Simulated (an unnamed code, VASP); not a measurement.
# Sn: VASP beside the unnamed code

One calculation is typed for both programs; each brings its own data sets. How far apart do they land? The cell is taken from a series of runs on this material, whose earlier steps may have relaxed, scaled, displaced or heated it; both programs get it as it stands.

Method: plane waves, with VASP 6.6.1 beside it; LDA, in the unnamed code.

## 1. The starting structure

It takes space group Fd-3m (No. 227, cubic). The conventional cell has a = 6.295 Å, b = 6.295 Å, c = 6.295 Å, α = 90.00°, β = 90.00°, γ = 90.00°. Nearest to Sn lie 4 Sn at 2.73 Å. That group holds within 0.01 Å; judged at 0.001 Å it is R-3m (No. 166).

Structure file:

```cif
data_structure
_symmetry_space_group_name_H-M 'Fd-3m:1'
_symmetry_Int_Tables_number 227
_cell_length_a 6.2947
_cell_length_b 6.2947
_cell_length_c 6.2947
_cell_angle_alpha 90.000
_cell_angle_beta 90.000
_cell_angle_gamma 90.000
_cell_volume 249.42
loop_
_atom_site_label
_atom_site_type_symbol
_atom_site_symmetry_multiplicity
_atom_site_Wyckoff_symbol
_atom_site_fract_x
_atom_site_fract_y
_atom_site_fract_z
_atom_site_occupancy
Sn1 Sn 8 b 0.00000 0.00000 0.50000 1
```

## 2. VASP: zone-centre phonons, LDA

Second derivatives magnify differences that forces hide, and they need a tight electronic threshold.

Lines of VASP's logs that name or quote its potential files are left out.

File INCAR:

```
SYSTEM = Sn
PREC = Accurate
ENCUT = 500
EDIFF = 1E-08
NELM = 120
ISMEAR = 0
SIGMA = 0.015
LREAL = .FALSE.
ALGO = Normal
GGA = PW92
NBANDS = 20
LORBIT = 11
LWAVE = .FALSE.
LCHARG = .FALSE.
ISIF = 2
ISYM = 2
IBRION = 8
LASPH = .TRUE.
GGA_COMPAT = .FALSE.
KPAR = 2
```

File POSCAR:

```
Sn
1.0
   -0.0010177484      3.1468490394      3.1468490394
    3.1468490394     -0.0010177484      3.1468490394
    3.1468490394      3.1468490394     -0.0010177484
Sn
2
Direct
    0.4999382365      0.4999382365      0.4999382365
    0.7500617635      0.7500617635      0.7500617635
```

File KPOINTS:

```
Points of the shifted mesh
1728
Reciprocal
 0.0416666667  0.0416666667  0.0416666667 1
 0.0416666667  0.0416666667  0.1250000000 1
 0.0416666667  0.0416666667  0.2083333333 1
 0.0416666667  0.0416666667  0.2916666667 1
 0.0416666667  0.0416666667  0.3750000000 1
 0.0416666667  0.0416666667  0.4583333333 1
 0.0416666667  0.0416666667  0.5416666667 1
 0.0416666667  0.0416666667  0.6250000000 1
 0.0416666667  0.0416666667  0.7083333333 1
 0.0416666667  0.0416666667  0.7916666667 1
 0.0416666667  0.0416666667  0.8750000000 1
 0.0416666667  0.0416666667  0.9583333333 1
 0.0416666667  0.1250000000  0.0416666667 1
 0.0416666667  0.1250000000  0.1250000000 1
 0.0416666667  0.1250000000  0.2083333333 1
 0.0416666667  0.1250000000  0.2916666667 1
 0.0416666667  0.1250000000  0.3750000000 1
 0.0416666667  0.1250000000  0.4583333333 1
 0.0416666667  0.1250000000  0.5416666667 1
 0.0416666667  0.1250000000  0.6250000000 1
 0.0416666667  0.1250000000  0.7083333333 1
 0.0416666667  0.1250000000  0.7916666667 1
 0.0416666667  0.1250000000  0.8750000000 1
 0.0416666667  0.1250000000  0.9583333333 1
 0.0416666667  0.2083333333  0.0416666667 1
 0.0416666667  0.2083333333  0.1250000000 1
 0.0416666667  0.2083333333  0.2083333333 1
 0.0416666667  0.2083333333  0.2916666667 1
 0.0416666667  0.2083333333  0.3750000000 1
 0.0416666667  0.2083333333  0.4583333333 1
 0.0416666667  0.2083333333  0.5416666667 1
 0.0416666667  0.2083333333  0.6250000000 1
 0.0416666667  0.2083333333  0.7083333333 1
 0.0416666667  0.2083333333  0.7916666667 1
 0.0416666667  0.2083333333  0.8750000000 1
 0.0416666667  0.2083333333  0.9583333333 1
 0.0416666667  0.2916666667  0.0416666667 1
 0.0416666667  0.2916666667  0.1250000000 1
 0.0416666667  0.2916666667  0.2083333333 1
 0.0416666667  0.2916666667  0.2916666667 1
 0.0416666667  0.2916666667  0.3750000000 1
 0.0416666667  0.2916666667  0.4583333333 1
 0.0416666667  0.2916666667  0.5416666667 1
 0.0416666667  0.2916666667  0.6250000000 1
 0.0416666667  0.2916666667  0.7083333333 1
 0.0416666667  0.2916666667  0.7916666667 1
 0.0416666667  0.2916666667  0.8750000000 1
 0.0416666667  0.2916666667  0.9583333333 1
 0.0416666667  0.3750000000  0.0416666667 1
 0.0416666667  0.3750000000  0.1250000000 1
 0.0416666667  0.3750000000  0.2083333333 1
 0.0416666667  0.3750000000  0.2916666667 1
 0.0416666667  0.3750000000  0.3750000000 1
 0.0416666667  0.3750000000  0.4583333333 1
 0.0416666667  0.3750000000  0.5416666667 1
 0.0416666667  0.3750000000  0.6250000000 1
 0.0416666667  0.3750000000  0.7083333333 1
 0.0416666667  0.3750000000  0.7916666667 1
 0.0416666667  0.3750000000  0.8750000000 1
 0.0416666667  0.3750000000  0.9583333333 1
 0.0416666667  0.4583333333  0.0416666667 1
 0.0416666667  0.4583333333  0.1250000000 1
 0.0416666667  0.4583333333  0.2083333333 1
 0.0416666667  0.4583333333  0.2916666667 1
 0.0416666667  0.4583333333  0.3750000000 1
 0.0416666667  0.4583333333  0.4583333333 1
 0.0416666667  0.4583333333  0.5416666667 1
 0.0416666667  0.4583333333  0.6250000000 1
 0.0416666667  0.4583333333  0.7083333333 1
 0.0416666667  0.4583333333  0.7916666667 1
 0.0416666667  0.4583333333  0.8750000000 1
 0.0416666667  0.4583333333  0.9583333333 1
 0.0416666667  0.5416666667  0.0416666667 1
 0.0416666667  0.5416666667  0.1250000000 1
 0.0416666667  0.5416666667  0.2083333333 1
 0.0416666667  0.5416666667  0.2916666667 1
 0.0416666667  0.5416666667  0.3750000000 1
 0.0416666667  0.5416666667  0.4583333333 1
 0.0416666667  0.5416666667  0.5416666667 1
 0.0416666667  0.5416666667  0.6250000000 1
 0.0416666667  0.5416666667  0.7083333333 1
 0.0416666667  0.5416666667  0.7916666667 1
 0.0416666667  0.5416666667  0.8750000000 1
 0.0416666667  0.5416666667  0.9583333333 1
 0.0416666667  0.6250000000  0.0416666667 1
 0.0416666667  0.6250000000  0.1250000000 1
 0.0416666667  0.6250000000  0.2083333333 1
 0.0416666667  0.6250000000  0.2916666667 1
 0.0416666667  0.6250000000  0.3750000000 1
 0.0416666667  0.6250000000  0.4583333333 1
 0.0416666667  0.6250000000  0.5416666667 1
 0.0416666667  0.6250000000  0.6250000000 1
 0.0416666667  0.6250000000  0.7083333333 1
 0.0416666667  0.6250000000  0.7916666667 1
 0.0416666667  0.6250000000  0.8750000000 1
 0.0416666667  0.6250000000  0.9583333333 1
 0.0416666667  0.7083333333  0.0416666667 1
 0.0416666667  0.7083333333  0.1250000000 1
 0.0416666667  0.7083333333  0.2083333333 1
 0.0416666667  0.7083333333  0.2916666667 1
 0.0416666667  0.7083333333  0.3750000000 1
 0.0416666667  0.7083333333  0.4583333333 1
 0.0416666667  0.7083333333  0.5416666667 1
 0.0416666667  0.7083333333  0.6250000000 1
 0.0416666667  0.7083333333  0.7083333333 1
 0.0416666667  0.7083333333  0.7916666667 1
 0.0416666667  0.7083333333  0.8750000000 1
 0.0416666667  0.7083333333  0.9583333333 1
 0.0416666667  0.7916666667  0.0416666667 1
 0.0416666667  0.7916666667  0.1250000000 1
 0.0416666667  0.7916666667  0.2083333333 1
 0.0416666667  0.7916666667  0.2916666667 1
[... 1390 lines left out ...]
 0.8750000000  0.4583333333  0.1250000000 1
 0.8750000000  0.4583333333  0.2083333333 1
 0.8750000000  0.4583333333  0.2916666667 1
 0.8750000000  0.4583333333  0.3750000000 1
 0.8750000000  0.4583333333  0.4583333333 1
 0.8750000000  0.4583333333  0.5416666667 1
 0.8750000000  0.4583333333  0.6250000000 1
 0.8750000000  0.4583333333  0.7083333333 1
 0.8750000000  0.4583333333  0.7916666667 1
 0.8750000000  0.4583333333  0.8750000000 1
 0.8750000000  0.4583333333  0.9583333333 1
 0.8750000000  0.5416666667  0.0416666667 1
 0.8750000000  0.5416666667  0.1250000000 1
 0.8750000000  0.5416666667  0.2083333333 1
 0.8750000000  0.5416666667  0.2916666667 1
 0.8750000000  0.5416666667  0.3750000000 1
 0.8750000000  0.5416666667  0.4583333333 1
 0.8750000000  0.5416666667  0.5416666667 1
 0.8750000000  0.5416666667  0.6250000000 1
 0.8750000000  0.5416666667  0.7083333333 1
 0.8750000000  0.5416666667  0.7916666667 1
 0.8750000000  0.5416666667  0.8750000000 1
 0.8750000000  0.5416666667  0.9583333333 1
 0.8750000000  0.6250000000  0.0416666667 1
 0.8750000000  0.6250000000  0.1250000000 1
 0.8750000000  0.6250000000  0.2083333333 1
 0.8750000000  0.6250000000  0.2916666667 1
 0.8750000000  0.6250000000  0.3750000000 1
 0.8750000000  0.6250000000  0.4583333333 1
 0.8750000000  0.6250000000  0.5416666667 1
 0.8750000000  0.6250000000  0.6250000000 1
 0.8750000000  0.6250000000  0.7083333333 1
 0.8750000000  0.6250000000  0.7916666667 1
 0.8750000000  0.6250000000  0.8750000000 1
 0.8750000000  0.6250000000  0.9583333333 1
 0.8750000000  0.7083333333  0.0416666667 1
 0.8750000000  0.7083333333  0.1250000000 1
 0.8750000000  0.7083333333  0.2083333333 1
 0.8750000000  0.7083333333  0.2916666667 1
 0.8750000000  0.7083333333  0.3750000000 1
 0.8750000000  0.7083333333  0.4583333333 1
 0.8750000000  0.7083333333  0.5416666667 1
 0.8750000000  0.7083333333  0.6250000000 1
 0.8750000000  0.7083333333  0.7083333333 1
 0.8750000000  0.7083333333  0.7916666667 1
 0.8750000000  0.7083333333  0.8750000000 1
 0.8750000000  0.7083333333  0.9583333333 1
 0.8750000000  0.7916666667  0.0416666667 1
 0.8750000000  0.7916666667  0.1250000000 1
 0.8750000000  0.7916666667  0.2083333333 1
 0.8750000000  0.7916666667  0.2916666667 1
 0.8750000000  0.7916666667  0.3750000000 1
 0.8750000000  0.7916666667  0.4583333333 1
 0.8750000000  0.7916666667  0.5416666667 1
 0.8750000000  0.7916666667  0.6250000000 1
 0.8750000000  0.7916666667  0.7083333333 1
 0.8750000000  0.7916666667  0.7916666667 1
 0.8750000000  0.7916666667  0.8750000000 1
 0.8750000000  0.7916666667  0.9583333333 1
 0.8750000000  0.8750000000  0.0416666667 1
 0.8750000000  0.8750000000  0.1250000000 1
 0.8750000000  0.8750000000  0.2083333333 1
 0.8750000000  0.8750000000  0.2916666667 1
 0.8750000000  0.8750000000  0.3750000000 1
 0.8750000000  0.8750000000  0.4583333333 1
 0.8750000000  0.8750000000  0.5416666667 1
 0.8750000000  0.8750000000  0.6250000000 1
 0.8750000000  0.8750000000  0.7083333333 1
 0.8750000000  0.8750000000  0.7916666667 1
 0.8750000000  0.8750000000  0.8750000000 1
 0.8750000000  0.8750000000  0.9583333333 1
 0.8750000000  0.9583333333  0.0416666667 1
 0.8750000000  0.9583333333  0.1250000000 1
 0.8750000000  0.9583333333  0.2083333333 1
 0.8750000000  0.9583333333  0.2916666667 1
 0.8750000000  0.9583333333  0.3750000000 1
 0.8750000000  0.9583333333  0.4583333333 1
 0.8750000000  0.9583333333  0.5416666667 1
 0.8750000000  0.9583333333  0.6250000000 1
 0.8750000000  0.9583333333  0.7083333333 1
 0.8750000000  0.9583333333  0.7916666667 1
 0.8750000000  0.9583333333  0.8750000000 1
 0.8750000000  0.9583333333  0.9583333333 1
 0.9583333333  0.0416666667  0.0416666667 1
 0.9583333333  0.0416666667  0.1250000000 1
 0.9583333333  0.0416666667  0.2083333333 1
 0.9583333333  0.0416666667  0.2916666667 1
 0.9583333333  0.0416666667  0.3750000000 1
 0.9583333333  0.0416666667  0.4583333333 1
 0.9583333333  0.0416666667  0.5416666667 1
 0.9583333333  0.0416666667  0.6250000000 1
 0.9583333333  0.0416666667  0.7083333333 1
 0.9583333333  0.0416666667  0.7916666667 1
 0.9583333333  0.0416666667  0.8750000000 1
 0.9583333333  0.0416666667  0.9583333333 1
 0.9583333333  0.1250000000  0.0416666667 1
 0.9583333333  0.1250000000  0.1250000000 1
 0.9583333333  0.1250000000  0.2083333333 1
 0.9583333333  0.1250000000  0.2916666667 1
 0.9583333333  0.1250000000  0.3750000000 1
 0.9583333333  0.1250000000  0.4583333333 1
 0.9583333333  0.1250000000  0.5416666667 1
 0.9583333333  0.1250000000  0.6250000000 1
 0.9583333333  0.1250000000  0.7083333333 1
 0.9583333333  0.1250000000  0.7916666667 1
 0.9583333333  0.1250000000  0.8750000000 1
 0.9583333333  0.1250000000  0.9583333333 1
 0.9583333333  0.2083333333  0.0416666667 1
 0.9583333333  0.2083333333  0.1250000000 1
 0.9583333333  0.2083333333  0.2083333333 1
 0.9583333333  0.2083333333  0.2916666667 1
 0.9583333333  0.2083333333  0.3750000000 1
 0.9583333333  0.2083333333  0.4583333333 1
 0.9583333333  0.2083333333  0.5416666667 1
 0.9583333333  0.2083333333  0.6250000000 1
 0.9583333333  0.2083333333  0.7083333333 1
 0.9583333333  0.2083333333  0.7916666667 1
 0.9583333333  0.2083333333  0.8750000000 1
 0.9583333333  0.2083333333  0.9583333333 1
 0.9583333333  0.2916666667  0.0416666667 1
 0.9583333333  0.2916666667  0.1250000000 1
 0.9583333333  0.2916666667  0.2083333333 1
 0.9583333333  0.2916666667  0.2916666667 1
 0.9583333333  0.2916666667  0.3750000000 1
 0.9583333333  0.2916666667  0.4583333333 1
 0.9583333333  0.2916666667  0.5416666667 1
 0.9583333333  0.2916666667  0.6250000000 1
 0.9583333333  0.2916666667  0.7083333333 1
 0.9583333333  0.2916666667  0.7916666667 1
 0.9583333333  0.2916666667  0.8750000000 1
 0.9583333333  0.2916666667  0.9583333333 1
 0.9583333333  0.3750000000  0.0416666667 1
 0.9583333333  0.3750000000  0.1250000000 1
 0.9583333333  0.3750000000  0.2083333333 1
 0.9583333333  0.3750000000  0.2916666667 1
 0.9583333333  0.3750000000  0.3750000000 1
 0.9583333333  0.3750000000  0.4583333333 1
 0.9583333333  0.3750000000  0.5416666667 1
 0.9583333333  0.3750000000  0.6250000000 1
 0.9583333333  0.3750000000  0.7083333333 1
 0.9583333333  0.3750000000  0.7916666667 1
 0.9583333333  0.3750000000  0.8750000000 1
 0.9583333333  0.3750000000  0.9583333333 1
 0.9583333333  0.4583333333  0.0416666667 1
 0.9583333333  0.4583333333  0.1250000000 1
 0.9583333333  0.4583333333  0.2083333333 1
 0.9583333333  0.4583333333  0.2916666667 1
 0.9583333333  0.4583333333  0.3750000000 1
 0.9583333333  0.4583333333  0.4583333333 1
 0.9583333333  0.4583333333  0.5416666667 1
 0.9583333333  0.4583333333  0.6250000000 1
 0.9583333333  0.4583333333  0.7083333333 1
 0.9583333333  0.4583333333  0.7916666667 1
 0.9583333333  0.4583333333  0.8750000000 1
 0.9583333333  0.4583333333  0.9583333333 1
 0.9583333333  0.5416666667  0.0416666667 1
 0.9583333333  0.5416666667  0.1250000000 1
 0.9583333333  0.5416666667  0.2083333333 1
 0.9583333333  0.5416666667  0.2916666667 1
 0.9583333333  0.5416666667  0.3750000000 1
 0.9583333333  0.5416666667  0.4583333333 1
 0.9583333333  0.5416666667  0.5416666667 1
 0.9583333333  0.5416666667  0.6250000000 1
 0.9583333333  0.5416666667  0.7083333333 1
 0.9583333333  0.5416666667  0.7916666667 1
 0.9583333333  0.5416666667  0.8750000000 1
 0.9583333333  0.5416666667  0.9583333333 1
 0.9583333333  0.6250000000  0.0416666667 1
 0.9583333333  0.6250000000  0.1250000000 1
 0.9583333333  0.6250000000  0.2083333333 1
 0.9583333333  0.6250000000  0.2916666667 1
 0.9583333333  0.6250000000  0.3750000000 1
 0.9583333333  0.6250000000  0.4583333333 1
 0.9583333333  0.6250000000  0.5416666667 1
 0.9583333333  0.6250000000  0.6250000000 1
 0.9583333333  0.6250000000  0.7083333333 1
 0.9583333333  0.6250000000  0.7916666667 1
 0.9583333333  0.6250000000  0.8750000000 1
 0.9583333333  0.6250000000  0.9583333333 1
 0.9583333333  0.7083333333  0.0416666667 1
 0.9583333333  0.7083333333  0.1250000000 1
 0.9583333333  0.7083333333  0.2083333333 1
 0.9583333333  0.7083333333  0.2916666667 1
 0.9583333333  0.7083333333  0.3750000000 1
 0.9583333333  0.7083333333  0.4583333333 1
 0.9583333333  0.7083333333  0.5416666667 1
 0.9583333333  0.7083333333  0.6250000000 1
 0.9583333333  0.7083333333  0.7083333333 1
 0.9583333333  0.7083333333  0.7916666667 1
 0.9583333333  0.7083333333  0.8750000000 1
 0.9583333333  0.7083333333  0.9583333333 1
 0.9583333333  0.7916666667  0.0416666667 1
 0.9583333333  0.7916666667  0.1250000000 1
 0.9583333333  0.7916666667  0.2083333333 1
 0.9583333333  0.7916666667  0.2916666667 1
 0.9583333333  0.7916666667  0.3750000000 1
 0.9583333333  0.7916666667  0.4583333333 1
 0.9583333333  0.7916666667  0.5416666667 1
 0.9583333333  0.7916666667  0.6250000000 1
 0.9583333333  0.7916666667  0.7083333333 1
 0.9583333333  0.7916666667  0.7916666667 1
 0.9583333333  0.7916666667  0.8750000000 1
 0.9583333333  0.7916666667  0.9583333333 1
 0.9583333333  0.8750000000  0.0416666667 1
 0.9583333333  0.8750000000  0.1250000000 1
 0.9583333333  0.8750000000  0.2083333333 1
 0.9583333333  0.8750000000  0.2916666667 1
 0.9583333333  0.8750000000  0.3750000000 1
 0.9583333333  0.8750000000  0.4583333333 1
 0.9583333333  0.8750000000  0.5416666667 1
 0.9583333333  0.8750000000  0.6250000000 1
 0.9583333333  0.8750000000  0.7083333333 1
 0.9583333333  0.8750000000  0.7916666667 1
 0.9583333333  0.8750000000  0.8750000000 1
 0.9583333333  0.8750000000  0.9583333333 1
 0.9583333333  0.9583333333  0.0416666667 1
 0.9583333333  0.9583333333  0.1250000000 1
 0.9583333333  0.9583333333  0.2083333333 1
 0.9583333333  0.9583333333  0.2916666667 1
 0.9583333333  0.9583333333  0.3750000000 1
 0.9583333333  0.9583333333  0.4583333333 1
 0.9583333333  0.9583333333  0.5416666667 1
 0.9583333333  0.9583333333  0.6250000000 1
 0.9583333333  0.9583333333  0.7083333333 1
 0.9583333333  0.9583333333  0.7916666667 1
 0.9583333333  0.9583333333  0.8750000000 1
 0.9583333333  0.9583333333  0.9583333333 1
```

The projector-augmented-wave data sets are Sn_d (LDA family, release 64).

Started as:

```sh
$ mpirun -np 2 vasp_std
```

Numbers of over 12 decimals in the logs are rounded to 6 here.

What it wrote:

```text
[banner, memory and clock lines left out]
running    2 mpi-ranks, on    1 nodes
 distrk:  each k-point on    1 cores,    2 groups
 distr:  one band on    1 cores,    1 groups

 POSCAR found type information on POSCAR Sn
 POSCAR found :  1 types and       2 ions
|                                                                             |
|               ----> ADVICE to this user running VASP <----                  |
|                                                                             |
|     You enforced a specific xc type in the INCAR file but a different       |
|     [... a line on the potential file left out ...]
|     I HOPE YOU KNOW WHAT YOU ARE DOING!                                     |
|                                                                             |

 LDA part: xc-table for (Slater(with rela. corr.)+PW92), standard interpolation
 POSCAR, INCAR and KPOINTS ok, starting setup
 FFT: planning ... GRIDC
 FFT: planning ... GRID_SOFT
 FFT: planning ... GRID
 WAVECAR not read
 entering main loop
       N       E                     dE             d eps       ncg     rms          rms(c)
DAV:   1     0.224287529284E+03    0.22429E+03   -0.14801E+04 69616   0.208E+03
DAV:   2     0.148565075709E+02   -0.20943E+03   -0.20554E+03 69296   0.449E+02
DAV:   3    -0.825510145137E+01   -0.23112E+02   -0.22973E+02 78720   0.144E+02
DAV:   4    -0.899498953360E+01   -0.73989E+00   -0.73949E+00 78936   0.291E+01
DAV:   5    -0.902044549209E+01   -0.25456E-01   -0.25455E-01 93928   0.528E+00    0.379E+00
DAV:   6    -0.891195370459E+01    0.10849E+00   -0.49974E-02 83644   0.233E+00    0.213E+00
DAV:   7    -0.885934278508E+01    0.52611E-01   -0.76783E-02 72168   0.241E+00    0.156E-01
DAV:   8    -0.886007678369E+01   -0.73400E-03   -0.62165E-03 80356   0.836E-01    0.580E-02
DAV:   9    -0.886016066619E+01   -0.83882E-04   -0.20849E-04 91844   0.105E-01    0.169E-02
DAV:  10    -0.886015796947E+01    0.26967E-05   -0.19054E-05 92820   0.495E-02    0.473E-03
DAV:  11    -0.886015826330E+01   -0.29383E-06   -0.14068E-06 75024   0.789E-03    0.213E-03
DAV:  12    -0.886015826071E+01    0.25971E-08   -0.81469E-08 80292   0.218E-03
   1 F= -.88601583E+01 E0= -.88601579E+01  d E =-.741661E-06
 Linear response reoptimize wavefunctions to high precision
DAV:   1    -0.886015825936E+01    0.13501E-08   -0.77702E-09 75112   0.787E-04
DAV:   2    -0.886015825940E+01   -0.39563E-10   -0.32297E-10 45268   0.188E-04
 Linear response DOF=           1
 Linear response progress:
  Degree of freedom:   1/  1
       N       E                     dE             d eps       ncg     rms          rms(c)
RMM:   1    -0.215962766478E+00   -0.21596E+00    0.67810E-01 86593   0.106E+01
RMM:   2    -0.222820181249E+00   -0.68574E-02   -0.20905E-02120972   0.124E+00    0.765E-02
RMM:   3    -0.223023463363E+00   -0.20328E-03   -0.17661E-03126584   0.340E-01    0.363E-02
RMM:   4    -0.222958698936E+00    0.64764E-04   -0.12600E-04126862   0.104E-01    0.109E-02
RMM:   5    -0.222967084920E+00   -0.83860E-05   -0.17066E-05130317   0.339E-02    0.392E-03
RMM:   6    -0.222970236267E+00   -0.31513E-05   -0.14115E-06126396   0.993E-03    0.169E-03
RMM:   7    -0.222969498895E+00    0.73737E-06   -0.22512E-07126716   0.361E-03    0.351E-04
RMM:   8    -0.222967044964E+00    0.24539E-05   -0.30891E-08131418   0.132E-03    0.251E-04
RMM:   9    -0.222965413972E+00    0.16310E-05    0.46598E-08131661   0.520E-04    0.460E-05
RMM:  10    -0.222965729863E+00   -0.31589E-06   -0.17576E-08135210   0.230E-04    0.370E-05
RMM:  11    -0.222965588935E+00    0.14093E-06    0.14004E-08133013   0.124E-04    0.101E-05
RMM:  12    -0.222965571598E+00    0.17337E-07    0.67997E-09140887   0.738E-05    0.628E-06
RMM:  13    -0.222965554360E+00    0.17238E-07    0.22416E-08135511   0.528E-05    0.246E-06
RMM:  14    -0.222965539576E+00    0.14785E-07    0.73330E-09137808   0.430E-05    0.675E-07
RMM:  15    -0.222965529787E+00    0.97883E-08    0.71957E-09126176   0.383E-05    0.228E-07
 first order change of Fermi-energy   0.11362E+01
 force on displaced ion       1 direction 1 :  -9.901  -0.007  -0.007
 Linear response finished
```

(Continued in part 2 of 2.)

[Lines on the potential files, build, host, timing and source positions are cut from VASP's logs without a mark.]

[Logs are printed without paths, hosts, clocks, repeated set-up lines and the standing remarks that a program may print on its own settings, such as how far it seeks lower states.]

[Hosts, paths, dates, database ids (printed as entryN), source tags and the programs' standing remarks are cut or masked in the printed files.]

[VASP runs that did not converge can be left out without a line of their own.]
